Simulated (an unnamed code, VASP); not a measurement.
# Li2O: VASP beside the unnamed code, part 2 of 2

One calculation is typed for both programs; each brings its own data sets. How far apart do they land? The structure shown is the end of the unnamed-code relaxation below.

VASP 6.6.1 and the unnamed code.

So far: Set-up; the unnamed code: relaxation, HSE06.

## 3. VASP: single point, HSE06

Level of this step: HSE06; plane waves and PAW (Li_sv, O) (VASP).

The same cell, functional and mesh now go to VASP, with its own data sets.

Lines of VASP's logs that name or quote its potential files are left out.

The run reads the wave functions of an earlier VASP run, which isn't shown here.

INCAR reads:

```
SYSTEM = Li2O
PREC = Accurate
ENCUT = 650
EDIFF = 1E-06
NELM = 100
ISMEAR = 0
SIGMA = 0.01
LREAL = .FALSE.
ALGO = Normal
LHFCALC = .TRUE.
AEXX = 0.25
GGA = PE
HFSCREEN = 0.208
LASPH = .TRUE.
NBANDS = 12
PRECFOCK = Fast
LORBIT = 11
LWAVE = .FALSE.
LCHARG = .FALSE.
KPAR = 8
ISIF = 2
```

POSCAR reads:

```
Li2O
1.0
    0.0000000000      2.2830504761      2.2830504761
    2.2830504761      0.0000000000      2.2830504761
    2.2830504761      2.2830504761      0.0000000000
Li O
2 1
Direct
    0.2500000000      0.2500000000      0.2500000000
    0.7500000000      0.7500000000      0.7500000000
    0.0000000000      0.0000000000      0.0000000000
```

KPOINTS reads:

```
Automatic mesh
0
Gamma
6 6 6
0 0 0
```

PAW data sets: Li_sv and O (PBE family, release 64).

Started as:

```console
$ mpirun -np 8 vasp_std
```

Numbers of over 12 decimals in the logs are rounded to 6 here.

The program printed:

```text
[banner, memory and clock lines left out]
running    8 mpi-ranks, on    1 nodes
 distrk:  each k-point on    1 cores,    8 groups
 distr:  one band on    1 cores,    1 groups

 POSCAR found type information on POSCAR LiO
 POSCAR found :  2 types and       3 ions
|                                                                             |
|           W    W    AA    RRRRR   N    N  II  N    N   GGGG   !!!           |
|           W    W   A  A   R    R  NN   N  II  NN   N  G    G  !!!           |
|           W    W  A    A  R    R  N N  N  II  N N  N  G       !!!           |
|           W WW W  AAAAAA  RRRRR   N  N N  II  N  N N  G  GGG   !            |
|           WW  WW  A    A  R   R   N   NN  II  N   NN  G    G                |
|           W    W  A    A  R    R  N    N  II  N    N   GGGG   !!!           |
|                                                                             |
|     For optimal performance we recommend to set                             |
|       NCORE = 2 up to number-of-cores-per-socket                            |
|     NCORE specifies how many cores store one orbital (NPAR=cpu/NCORE).      |
|     This setting can greatly improve the performance of VASP for DFT.       |
|     The default, NCORE=1 might be grossly inefficient on modern             |
|     multi-core architectures or massively parallel machines. Do your        |
|     Unfortunately you need to use the default for GW and RPA                |
|     calculations (for HF NCORE is supported but not extensively tested      |
|     yet).                                                                   |
|                                                                             |

 LDA part: xc-table for (Slater+PW92), standard interpolation
 found WAVECAR, reading the header
 POSCAR, INCAR and KPOINTS ok, starting setup
 FFT: planning ... GRIDC
 FFT: planning ... GRID_SOFT
 FFT: planning ... GRID
 reading WAVECAR
 the WAVECAR file was read successfully
 initial charge from wavefunction
 entering main loop
       N       E                     dE             d eps       ncg     rms          rms(c)
DAV:   1    -0.167085488976E+02   -0.16709E+02   -0.41271E-01   384   0.621E+00    0.328E-01
DAV:   2    -0.167095924437E+02   -0.10435E-02   -0.74506E-03   476   0.817E-01    0.222E-01
DAV:   3    -0.167089413665E+02    0.65108E-03   -0.81797E-04   480   0.206E-01    0.149E-01
DAV:   4    -0.167087334909E+02    0.20788E-03   -0.80419E-05   420   0.969E-02    0.879E-02
DAV:   5    -0.167086636059E+02    0.69885E-04   -0.48507E-05   404   0.760E-02    0.480E-02
DAV:   6    -0.167086452106E+02    0.18395E-04   -0.11353E-05   460   0.379E-02    0.277E-02
DAV:   7    -0.167086405705E+02    0.46400E-05   -0.41563E-06   420   0.205E-02    0.167E-02
DAV:   8    -0.167086399442E+02    0.62632E-06   -0.16688E-06   388   0.132E-02
   1 F= -.16708640E+02 E0= -.16708640E+02  d E =0.000000E+00
```

From OUTCAR (step 3):

```text
ion  position               nearest neighbor table
   1  0.250  0.250  0.250-   3 1.98   3 1.98   3 1.98   3 1.98   2 2.28   2 2.28   2 2.28   2 2.28
                             2 2.28   2 2.28
   2  0.750  0.750  0.750-   3 1.98   3 1.98   3 1.98   3 1.98   1 2.28   1 2.28   1 2.28   1 2.28
                             1 2.28   1 2.28
   3  0.000  0.000  0.000-   1 1.98   2 1.98   2 1.98   2 1.98   2 1.98   1 1.98   1 1.98   1 1.98

  LATTYP: Found a face centered cubic cell.
 ALAT       =     4.5661009522

 Subroutine GETGRP returns: Found 48 space group operations
 (whereof 48 operations were pure point group operations)

The static configuration has the point symmetry O_h .

 Found     16 irreducible k-points:

   k-points           NKPTS =     16   k-points in BZ     NKDIM =    216   number of bands    NBANDS=     12

   dimension x,y,z NGX =    28 NGY =   28 NGZ =   28
   dimension x,y,z NGXF=    56 NGYF=   56 NGZF=   56

   ENCUT  =  650.0 eV  47.77 Ry    6.91 a.u.   6.71  6.71  6.71*2*pi/ulx,y,z

   NELECT =      12.0000    total number of electrons

 k-points in reciprocal lattice and weights: Automatic mesh
   0.00000000  0.00000000  0.00000000       0.005
   0.16666667  0.00000000  0.00000000       0.037
   0.33333333  0.00000000  0.00000000       0.037
   0.50000000  0.00000000  0.00000000       0.019
   0.16666667  0.16666667  0.00000000       0.028
   0.33333333  0.16666667  0.00000000       0.111
   0.50000000  0.16666667  0.00000000       0.111
  -0.33333333  0.16666667  0.00000000       0.111
  -0.16666667  0.16666667  0.00000000       0.056
[...]
-0.33333333  0.33333333  0.16666667       0.111
  -0.33333333  0.50000000  0.16666667       0.056

  exchange ACFDT corr.  =         0.00000000  see jH, gK, PRB 81, 115126

 average (electrostatic) potential at core
       1 -54.6942       2 -54.6942       3 -64.6489

 E-fermi :   0.5035

 k-point     1 :       0.0000    0.0000    0.0000
  band No.  band energies     occupation
    ...
      2     -44.7594      2.00000
      3     -16.6883      2.00000
      4       0.2978      2.00000
      5       0.2978      2.00000
      6       0.2978      2.00000
      7       7.4877      0.00000
      8      14.3224      0.00000
      9      14.3224      0.00000
     10      14.3224      0.00000
     11      21.6373      0.00000
    ...

 k-point     2 :       0.1667    0.0000    0.0000
  band No.  band energies     occupation
    ...
      2     -44.7804      2.00000
      3     -16.6278      2.00000
      4      -0.6054      2.00000
      5       0.1628      2.00000
      6       0.1628      2.00000
      7       8.2251      0.00000
      8      14.3999      0.00000
      9      14.6873      0.00000
     10      14.6873      0.00000
     11      19.7653      0.00000
    ...

 k-point     3 :       0.3333    0.0000    0.0000
  band No.  band energies     occupation
    ...
      2     -44.8397      2.00000
      3     -16.4973      2.00000
      4      -2.0949      2.00000
      5      -0.0855      2.00000
      6      -0.0855      2.00000
      7       9.8979      0.00000
      8      13.8082      0.00000
      9      14.6993      0.00000
     10      14.6994      0.00000
     11      19.7514      0.00000
    ...

  Total       -0.0655428     -0.0655428     -0.0655428     -0.0000000      0.0000000     -0.0000000
  in kB       -4.4122418     -4.4122418     -4.4122418     -0.0000000      0.0000000     -0.0000000
  external PRESSURE =      -4.4122418 kB  Pullay stress =       0.0000000 kB

  energy-cutoff  :      650.00
  volume of cell :       23.80
      direct lattice vectors                 reciprocal lattice vectors
     0.000000000  2.283050476  2.283050476    -0.219005232  0.219005232  0.219005232
     2.283050476  0.000000000  2.283050476     0.219005232 -0.219005232  0.219005232
     2.283050476  2.283050476  0.000000000     0.219005232  0.219005232 -0.219005232

 POSITION                                       TOTAL-FORCE (eV/Angst)
 -----------------------------------------------------------------------------------
      1.14153      1.14153      1.14153         0.000000     -0.000000     -0.000000
      3.42458      3.42458      3.42458        -0.000000      0.000000      0.000000
      0.00000      0.00000      0.00000         0.000000      0.000000     -0.000000
 -----------------------------------------------------------------------------------
    total drift:                                0.000000      0.000000      0.000000

  FREE ENERGIE OF THE ION-ELECTRON SYSTEM (eV)
  ---------------------------------------------------
  free  energy   TOTEN  =       -16.7086399442 eV

  energy  without entropy=      -16.7086399442  energy(sigma->0) =      -16.70863994

 total charge
# of ion       s       p       d       tot
------------------------------------------
    1        2.036   0.098   0.000   2.134
    2        2.036   0.098   0.000   2.134
    3        1.536   3.543   0.000   5.079
--------------------------------------------------
tot          5.608   3.739   0.000   9.347

[... 3 further parts left out ...]
```

The run ends at a pressure of -0.44 GPa.

## 4. Comparison

Known differences besides the potentials themselves: exact exchange at q = 0 is treated differently, which shows on coarse meshes; VASP keeps PBE cores, the unnamed code makes them for the functional; fixed occupations in the unnamed code, narrow Gaussian smearing in VASP; the cutoff is 420 eV in the unnamed code and 650 eV in VASP; the unnamed code's pressure holds a Pulay correction, VASP's none; VASP takes a coarser grid for exact exchange (PRECFOCK = Fast). Total energies have different zeros and are not compared.

Compared:

```
              quantity  unnamed  VASP  difference
        pressure (GPa)    0.00  -0.44       +0.44
gap on the k mesh (eV)   6.664  6.651      +0.013
```

A gap on the mesh is an upper bound, since the band edges may lie between its points.

## 5. Summary of results

```yaml
difference_in_gap_on_the_k_mesh_single_point_hse06: 0.013 eV
```

What this shows: The difference in gap on the k mesh is 0.013 eV (single point, HSE06), within the 0.08 eV picked in this series as the mark of a large difference. 1 further pair of this series is not shown here. Such differences can come from data sets, numerical settings and the points named under the comparisons, not from the functional's error against experiment.

[Lines on the potential files, build, host, timing and source positions are cut from VASP's logs without a mark.]

[Logs are printed without paths, hosts, clocks, repeated set-up lines and the standing remarks that a program may print on its own settings, such as how far it seeks lower states.]

[Hosts, paths, dates, database ids (printed as entryN), source tags and the programs' standing remarks are cut or masked in the printed files.]

[VASP runs that did not converge can be left out without a line of their own.]
